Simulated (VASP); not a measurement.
# Ta3Ru (Cmmm) in VASP: a series of runs, part 2 of 2

VASP 6.6.1. The steps go on from the part before.

## (5) Single point, PBEsol

This run uses another cell than the first one, of 17.23 Å³/atom.

Input file INCAR:

```
  PREC = Accurate
  ENCUT = 500
  EDIFF = 1E-6
  ISMEAR = 0
  SIGMA = 0.1
  LREAL = False
  LASPH = True
  NELM = 120
  ALGO = Normal
  ISIF = 2
  LWAVE = False
  LCHARG = False
  GGA = PS
  NBANDS = 32
  GGA_COMPAT = False
```

Input file KPOINTS:

```
Automatic mesh
0
Gamma
  16 16 6
```

Input file POSCAR:

```
Ta3Ru
1.0
    1.6690900000     -2.3423110000      0.0000000000
    1.6690900000      2.3423110000      0.0000000000
    0.0000000000      0.0000000000      8.8141980000
Ta Ru
3 1
Direct
    0.5000000000      0.5000000000      0.7647766147
    0.0000000000      0.0000000000      0.5000000000
    0.5000000000      0.5000000000      0.2352233853
    0.0000000000      0.0000000000      0.0000000000
```

Potentials or basis: VASP PAW PBE potentials, release 64 (Ta_pv, Ru_pv).

Command:

```bash
$ cat potpaw_PBE.64/Ta_pv/POTCAR potpaw_PBE.64/Ru_pv/POTCAR > POTCAR
$ mpirun -np 1 vasp_std > vasp.out
```

OUTCAR:

```text
PREC = Accurate
   ENCUT = 500
   EDIFF = 1E-6
   ISMEAR = 0
   LREAL = False
   LASPH = True
   NELM = 120
   ISIF = 2
   GGA = PS

 ion  position               nearest neighbor table
   1  0.500  0.500  0.765-   4 2.66   4 2.66   2 2.87   2 2.87   4 3.13   4 3.13   2 3.31   2 3.31

   2  0.000  0.000  0.500-   1 2.87   3 2.87   1 2.87   3 2.87   1 3.31   3 3.31   1 3.31   3 3.31

   3  0.500  0.500  0.235-   4 2.66   4 2.66   2 2.87   2 2.87   4 3.13   4 3.13   2 3.31   2 3.31

   4  0.000  0.000  0.000-   1 2.66   3 2.66   1 2.66   3 2.66   1 3.13   3 3.13   1 3.13   3 3.13

  LATTYP: Found a base centered orthorhombic cell.
 ALAT       =     3.3381800000
 B/A-ratio  =     1.4033461347
 C/A-ratio  =     2.6404202290

  Lattice vectors:

 A1 = (   1.6690900000,  -2.3423110000,   0.0000000000)
 A2 = (   1.6690900000,   2.3423110000,   0.0000000000)
 A3 = (   0.0000000000,   0.0000000000,   8.8141980000)

Analysis of symmetry for initial positions (statically):
=====================================================================
 Subroutine PRICEL returns:
 Original cell was already a primitive cell.

 Routine SETGRP: Setting up the symmetry group for a
 base centered orthorhombic supercell.

 Subroutine GETGRP returns: Found  8 space group operations
 (whereof  8 operations were pure point group operations)
 out of a pool of  8 trial point group operations.

The static configuration has the point symmetry D_2h.

Analysis of symmetry for dynamics (positions and initial velocities):
=====================================================================
 Subroutine PRICEL returns:
 Original cell was already a primitive cell.

 Routine SETGRP: Setting up the symmetry group for a
 base centered orthorhombic supercell.

 Subroutine GETGRP returns: Found  8 space group operations
 (whereof  8 operations were pure point group operations)
 out of a pool of  8 trial point group operations.

The dynamic configuration has the point symmetry D_2h.

 Subroutine INISYM returns: Found  8 space group operations
 (whereof  8 operations are pure point group operations),
 and found     1 'primitive' translations

----------------------------------------------------------------------------------------

                                     Primitive cell

  volume of cell :      68.9187

  direct lattice vectors                    reciprocal lattice vectors
     1.669090000 -2.342311000  0.000000000     0.299564433 -0.213464395  0.000000000
     1.669090000  2.342311000  0.000000000     0.299564433  0.213464395  0.000000000
     0.000000000  0.000000000  8.814198000     0.000000000  0.000000000  0.113453317

  length of vectors
     2.876157549  2.876157549  8.814198000     0.367839500  0.367839500  0.113453317

  position of ions in fractional coordinates (direct lattice)
     0.500000000  0.500000000  0.764776615
     0.000000000  0.000000000  0.500000000
     0.500000000  0.500000000  0.235223385
     0.000000000  0.000000000  0.000000000

  ion indices of the primitive-cell ions
[... 25 lines left out ...]
     0.000000000  0.000000000  0.000000000

 Subroutine IBZKPT returns following result:
 ===========================================

 Found    292 irreducible k-points:

 Following reciprocal coordinates:
            Coordinates               Weight
  0.000000  0.000000  0.000000      1.000000
  0.062500  0.000000  0.000000      4.000000
  0.125000  0.000000  0.000000      4.000000
  0.187500 -0.000000  0.000000      4.000000
  0.250000  0.000000  0.000000      4.000000
  0.312500  0.000000  0.000000      4.000000
[... 16 lines left out ...]
 -0.125000  0.062500  0.000000      4.000000
 -0.062500  0.062500  0.000000      2.000000
 [... further k-points ...]
   k-points           NKPTS =    292   k-points in BZ     NKDIM =    292   number of bands    NBANDS=     32
   number of dos      NEDOS =    301   number of ions     NIONS =      4
   total plane-waves  NPLWV =  36864
   dimension x,y,z NGX =    24 NGY =   24 NGZ =   64
   dimension x,y,z NGXF=    48 NGYF=   48 NGZF=  128
   ions per type =               3   1
   NGX,Y,Z   is equivalent  to a cutoff of  13.87, 13.87, 12.07 a.u.
   NGXF,Y,Z  is equivalent  to a cutoff of  27.74, 27.74, 24.14 a.u.
 SYSTEM =  unknown system
   PREC   = accura    normal or accurate (medium, high low for compatibility)
   ISTART =      0    job   : 0-new  1-cont  2-samecut
   ICHARG =      2    charge: 1-file 2-atom 10-const
   ISPIN  =      1    spin polarized calculation?
   LNONCOLLINEAR =      F non collinear calculations
   LSORBIT =      F    spin-orbit coupling
   LASPH  =      T    aspherical Exc in radial PAW
   ENCUT  =  500.0 eV  36.75 Ry    6.06 a.u.   5.24  5.24 16.07*2*pi/ulx,y,z
   NELM   =    120;   NELMIN=  2; NELMDL= -5     # of ELM steps
   EDIFF  = 0.1E-05   stopping-criterion for ELM
   LREAL  =      F    real-space projection
   EDIFFG = 0.1E-04   stopping-criterion for IOM
   NSW    =      0    number of steps for IOM
   IBRION =     -1    ionic relax: 0-MD 1-quasi-New 2-CG
   NFREE  =      0    steps in history (QN), initial steepest desc. (CG)
   ISIF   =      2    stress and relaxation
   ISYM   =      2    0-nonsym 1-usesym 2-fastsym
   POTIM  = 0.5000    time-step for ionic-motion
   TEBEG  =    0.0;   TEEND  =   0.0 temperature during run
   PSTRESS=    0.0 pullay stress
   NELECT =      47.0000    total number of electrons
   NUPDOWN=      -1.0000    fix difference up-down
   EMIN   =  10.00;   EMAX   =-10.00  energy-range for DOS
   EFERMI =   0.00;   METHOD = LEGACY
   ISMEAR =     0;   SIGMA  =   0.10  broadening in eV -4-tet -1-fermi 0-gaus
   EFERMI_NEDOS =   21; number of points for ismear=-14 and -15
   IALGO  =     38    algorithm
   IMIX   =      4    mixing-type and parameters
     AMIX     =   0.40;   BMIX     =  1.00
     AMIX_MAG =   1.60;   BMIX_MAG =  1.00
  volume/ion in A,a.u.               =      17.23       116.27
  Fermi-wavevector in a.u.,A,eV,Ry     =   1.440993  2.723081 28.251948  2.076460
  Thomas-Fermi vector in A             =   2.559675
   LORBIT       =      0    0 simple, 1 ext, 2 COOP (PROOUT), +10 PAW based schemes
   GGA     = PS    functional components
   LHFCALC =     F    Hartree Fock is set to
   AEXX    =    0.0000 exact exchange contribution
   IVDW    =     0    specifies the selected vdW correction
   LEPSILON=     F    determine dielectric tensor
   LRPA    =     F    only Hartree local field effects (RPA)
 non-spin polarized calculation
 Gauss-broadening in eV      SIGMA  =   0.10
  energy-cutoff  :      500.00
  volume of cell :       68.92
 maximum number of plane-waves:      1764
 NGX is ok and might be reduce to    24
   NGX = 11   NGY = 11   NGZ = 33

 number of electron      46.9999999 magnetization

 Free energy of the ion-electron system (eV)
  ---------------------------------------------------
  ext. energy  EPLUGINS =         0.00000000
  ---------------------------------------------------
  free energy    TOTEN  =       -48.14110663 eV

  energy without entropy =      -48.11945135  energy(sigma->0) =      -48.13027899

 E-fermi :   6.7943     XC(G=0): -12.9377

 val. band max:        6.7915607817   @ k =   0.3750   0.1250   0.1667
 cond. band min:       6.7952542960   @ k =   0.3125   0.1875   0.0000
 fundamental gap:      0.0036935143
 Fermi energy:         6.7943196622

 k-point     1 :       0.0000    0.0000    0.0000
  band No.  band energies     occupation
      1     -35.9840      2.00000
      2     -35.7841      2.00000
      3     -35.6000      2.00000
      4     -27.5469      2.00000
      5     -27.3182      2.00000
      6     -26.9435      2.00000
[... 829 lines left out ...]
     31       9.7861      0.00000
     32      10.2454      0.00000

 [... further k-points ...]

------------------------ aborting loop because EDIFF is reached ----------------------------------------

  FORCE on cell =-STRESS in cart. coord.  units (eV):
  Direction    XX          YY          ZZ          XY          YZ          ZX
  --------------------------------------------------------------------------------------
  -------------------------------------------------------------------------------------
  Total       -3.6379311     -3.2990735     -3.6228068     -0.0000000      0.0000000      0.0000000
  in kB      -84.5722606    -76.6947193    -84.2206620     -0.0000000      0.0000000      0.0000000
  external PRESSURE =     -81.8292139 kB  Pullay stress =       0.0000000 kB

 VOLUME and BASIS-vectors are now :
 -----------------------------------------------------------------------------
  energy-cutoff  :      500.00
  volume of cell :       68.92
      direct lattice vectors                 reciprocal lattice vectors
     1.669090000 -2.342311000  0.000000000     0.299564433 -0.213464395  0.000000000
     1.669090000  2.342311000  0.000000000     0.299564433  0.213464395  0.000000000
     0.000000000  0.000000000  8.814198000     0.000000000  0.000000000  0.113453317

 POSITION                                       TOTAL-FORCE (eV/Angst)
 -----------------------------------------------------------------------------------
      1.66909      0.00000      6.74089        -0.000000      0.000000     -0.008849
      0.00000      0.00000      4.40710         0.000000     -0.000000      0.000000
      1.66909      0.00000      2.07331        -0.000000      0.000000      0.008849
      0.00000      0.00000      0.00000         0.000000      0.000000      0.000000
 -----------------------------------------------------------------------------------
    total drift:                                0.000000     -0.000000      0.000000

  FREE ENERGIE OF THE ION-ELECTRON SYSTEM (eV)
  ---------------------------------------------------
  free  energy   TOTEN  =       -48.1411066345 eV

  energy  without entropy=      -48.1194513515  energy(sigma->0) =      -48.13027899
```

OSZICAR:

```text
N       E                     dE             d eps       ncg     rms          rms(c)
DAV:   1     0.467497337995E+03    0.46750E+03   -0.25346E+04 18696   0.148E+03
DAV:   2    -0.332375498744E+02   -0.50073E+03   -0.48356E+03 20880   0.462E+02
DAV:   3    -0.505688491179E+02   -0.17331E+02   -0.16609E+02 23296   0.820E+01
DAV:   4    -0.508909650875E+02   -0.32212E+00   -0.32054E+00 21840   0.105E+01
DAV:   5    -0.509000271003E+02   -0.90620E-02   -0.90561E-02 23904   0.148E+00    0.278E+01
DAV:   6    -0.531249521068E+02   -0.22249E+01   -0.17528E+01 23184   0.312E+01    0.177E+01
DAV:   7    -0.494766862731E+02    0.36483E+01   -0.20267E+01 23392   0.281E+01    0.128E+01
DAV:   8    -0.481492687956E+02    0.13274E+01   -0.35345E+00 23288   0.135E+01    0.210E+00
DAV:   9    -0.481479004934E+02    0.13683E-02   -0.24526E-01 22416   0.295E+00    0.168E+00
DAV:  10    -0.481475061575E+02    0.39434E-03   -0.34311E-02 24568   0.108E+00    0.835E-01
DAV:  11    -0.481429075736E+02    0.45986E-02   -0.29781E-02 23824   0.142E+00    0.400E-01
DAV:  12    -0.481413782347E+02    0.15293E-02   -0.42029E-03 23232   0.519E-01    0.182E-01
DAV:  13    -0.481411421527E+02    0.23608E-03   -0.11013E-03 23656   0.243E-01    0.655E-02
DAV:  14    -0.481411068418E+02    0.35311E-04   -0.11027E-04 24096   0.912E-02    0.186E-02
DAV:  15    -0.481411067064E+02    0.13541E-06   -0.11458E-05 23464   0.191E-02    0.832E-03
DAV:  16    -0.481411066345E+02    0.71848E-07   -0.10201E-06 13792   0.851E-03
   1 F= -.48141107E+02 E0= -.48130279E+02  d E =-.216553E-01
```

stdout:

```text
POSCAR found type information on POSCAR TaRu
 POSCAR found :  2 types and       4 ions
 scaLAPACK will be used
 -----------------------------------------------------------------------------
|                                                                             |
|                                                                             |
|     You enforced a specific xc type in the INCAR file but a different       |
|     I HOPE YOU KNOW WHAT YOU ARE DOING!                                     |
|                                                                             |
 -----------------------------------------------------------------------------

 LDA part: xc-table for (Slater+PW92), standard interpolation
 POSCAR, INCAR and KPOINTS ok, starting setup
 FFT: planning ... GRIDC
 FFT: planning ... GRID_SOFT
 FFT: planning ... GRID
 WAVECAR not read
 entering main loop
```

Wall time 8.6 min (1 thread of Oxide Virtual Turin-like, shared host); peak memory 0.55 GiB.

Results:

- Free energy: -48.1411 eV
- Pressure: -8.2 GPa
- Largest force: 0.009 eV/Å
- Band gap on the k mesh: zero (an odd number of electrons rules out a gap without spin polarisation)

Forces on the atoms (eV/Å):
```
Ta   0.000  0.000 -0.009
Ta   0.000  0.000  0.000
Ta   0.000  0.000  0.009
Ru   0.000  0.000  0.000
```

Stress tensor (GPa, compression positive):
```
-8.46  0.00  0.00
 0.00 -7.67  0.00
 0.00  0.00 -8.42
```

Caveat: the cell stands under tension; the PAW data sets were made with another functional, which shifts forces and pressure a little; spin-orbit coupling is left out, which moves the levels of the heavy elements.

## (6) Relaxation of shape and atoms at fixed volume, PBEsol (15.58 Å³/atom)

This run uses another cell than the first one, of 15.58 Å³/atom.

Input file INCAR:

```
SYSTEM = Ta3Ru
PREC = Accurate ; ENCUT = 600
EDIFF = 1E-7 ; ISMEAR = 0
SIGMA = 0.1 ; LREAL = .False.
LASPH = .True. ; NELM = 60
ALGO = Fast ; ISIF = 4
LWAVE = .False. ; LCHARG = .False.
GGA = PS ; IBRION = 2
NSW = 50 ; EDIFFG = -0.01
```

Input file KPOINTS:

```
regular mesh
0
Gamma
  16 16 6
  0 0 0
```

Input file POSCAR:

```
Ta3Ru
1.0
    1.5966195708     -2.2684019479      0.0000000000
    1.5966195708      2.2684019479      0.0000000000
    0.0000000000      0.0000000000      8.6009061084
Ta Ru
3 1
Direct
    0.5000000000      0.5000000000      0.7629124997
    0.0000000000      0.0000000000      0.5000000000
    0.5000000000      0.5000000000      0.2370875003
    0.0000000000      0.0000000000      0.0000000000
```

Potentials or basis: VASP PAW PBE potentials, release 64 (Ta_pv, Ru_pv).

Command:

```bash
$ cat potpaw_PBE.64/Ta_pv/POTCAR potpaw_PBE.64/Ru_pv/POTCAR > POTCAR
$ mpirun -np 1 vasp_std > vasp.out
```

Wall time 42 min (1 thread of Oxide Virtual Turin-like, shared host); peak memory 0.61 GiB.

Results (log left out):

```yaml
Free_energy: -48.0116 eV
Energy_gained_by_relaxing: 0.3 meV/atom
Ionic_steps: 4
Pressure_after_relaxing: 16.6 GPa
Band_gap_on_the_k_mesh: zero (an odd number of electrons rules out a gap without spin polarisation)
```

Stress tensor (GPa, compression positive):
```
16.46  0.00  0.00
 0.00 16.63  0.00
 0.00  0.00 16.61
```

The path:
```
step  energy change (eV)  largest force (eV/Å)  pressure (GPa)  volume (Å³)
   1              0.0000                0.1100           16.73        62.30
   2             -0.0010                0.0002           16.55        62.30
   3             -0.0010                0.0167           16.57        62.30
   4             -0.0011                0.0010           16.56        62.30
```

Final structure:
```yaml
crystal:
  lattice:
    - [1.59500, -2.26502, 0.00000]
    - [1.59500, 2.26502, 0.00000]
    - [0.00000, 0.00000, 8.62249]
  atoms:
    - { symbol: Ta, position: [0.50000, 0.50000, 0.76225] }
    - { symbol: Ta, position: [0.00000, 0.00000, 0.50000] }
    - { symbol: Ta, position: [0.50000, 0.50000, 0.23775] }
    - { symbol: Ru, position: [0.00000, 0.00000, 0.00000] }
```

Levels at points of the mesh, in eV from the Fermi level:
| k point | band 20 | band 21 | band 22 | band 23 | band 24 | band 25 | band 26 | band 27 |
| --- | --- | --- | --- | --- | --- | --- | --- | --- |
| (0.00, 0.00, 0.00) | -1.52 | -1.18 | -1.06 | -0.44 | -0.23 | 0.23 | 0.91 | 2.12 |
| (0.50, 0.00, 0.00) | -1.96 | -1.43 | -1.19 | 0.04 | 0.07 | 1.61 | 1.84 | 3.29 |
| (0.50, 0.50, 0.00) | -2.81 | -0.18 | -0.11 | 0.65 | 1.34 | 1.43 | 1.82 | 3.60 |
| (0.00, 0.00, 0.50) | -1.51 | -0.64 | -0.49 | -0.44 | -0.02 | 0.24 | 1.01 | 1.05 |
| (0.50, 0.00, 0.50) | -1.89 | -0.56 | -0.54 | -0.14 | 0.45 | 0.49 | 0.81 | 3.71 |
| (0.50, 0.50, 0.50) | -1.35 | -0.58 | -0.49 | 0.59 | 1.34 | 2.60 | 3.19 | 3.25 |

Caveat: the PAW data sets were made with another functional, which shifts forces and pressure a little; spin-orbit coupling is left out, which moves the levels of the heavy elements.

## (7) The runs side by side

| task | cell | k mesh | cutoff (eV) | gap on the mesh (eV) | pressure (GPa) | largest force (eV/Å) |
| --- | --- | --- | --- | --- | --- | --- |
| single point | a = 2.943, b = 2.943, c = 8.905 Å, angles 90.0, 90.0, 109.0°, 4 atoms, atomic positions A | 16 × 16 × 6 | 520 | none | -17.9 | 0.01 |
| single point | a = 2.876, b = 2.876, c = 8.814 Å, angles 90.0, 90.0, 109.1°, 4 atoms, atomic positions B | 6 × 6 × 2 | 500 | none | -7.7 | 0.15 |
| single point | a = 2.876, b = 2.876, c = 8.814 Å, angles 90.0, 90.0, 109.1°, 4 atoms, atomic positions B | 16 × 16 × 6 | 500 | none | -8.3 | 0.09 |
| single point | a = 2.876, b = 2.876, c = 8.814 Å, angles 90.0, 90.0, 109.1°, 4 atoms, atomic positions C | 16 × 16 × 6 | 500 | none | -8.2 | 0.01 |
| relaxation of shape and atoms at fixed volume | relaxed from a = 2.774, b = 2.774, c = 8.601 Å, angles 90.0, 90.0, 109.7°, 4 atoms, atomic positions D | 16 × 16 × 6 | 600 | none | 16.6 | - |

Alike in all rows: level PBEsol; potentials or basis VASP PAW PBE potentials, release 64 (Ta_pv, Ru_pv); no spin polarisation; smearing gaussian 0.1 eV.

Caveats: some runs use coarse meshes; the PAW data sets were made with another functional, which shifts forces and pressure a little; spin-orbit coupling is left out, which moves the levels of the heavy elements; the cell stands under tension (at least some runs).

Absolute energies hang on the potentials; compare differences alone.

The gap in the log of VASP goes by the Fermi energy; the results here count the filled bands.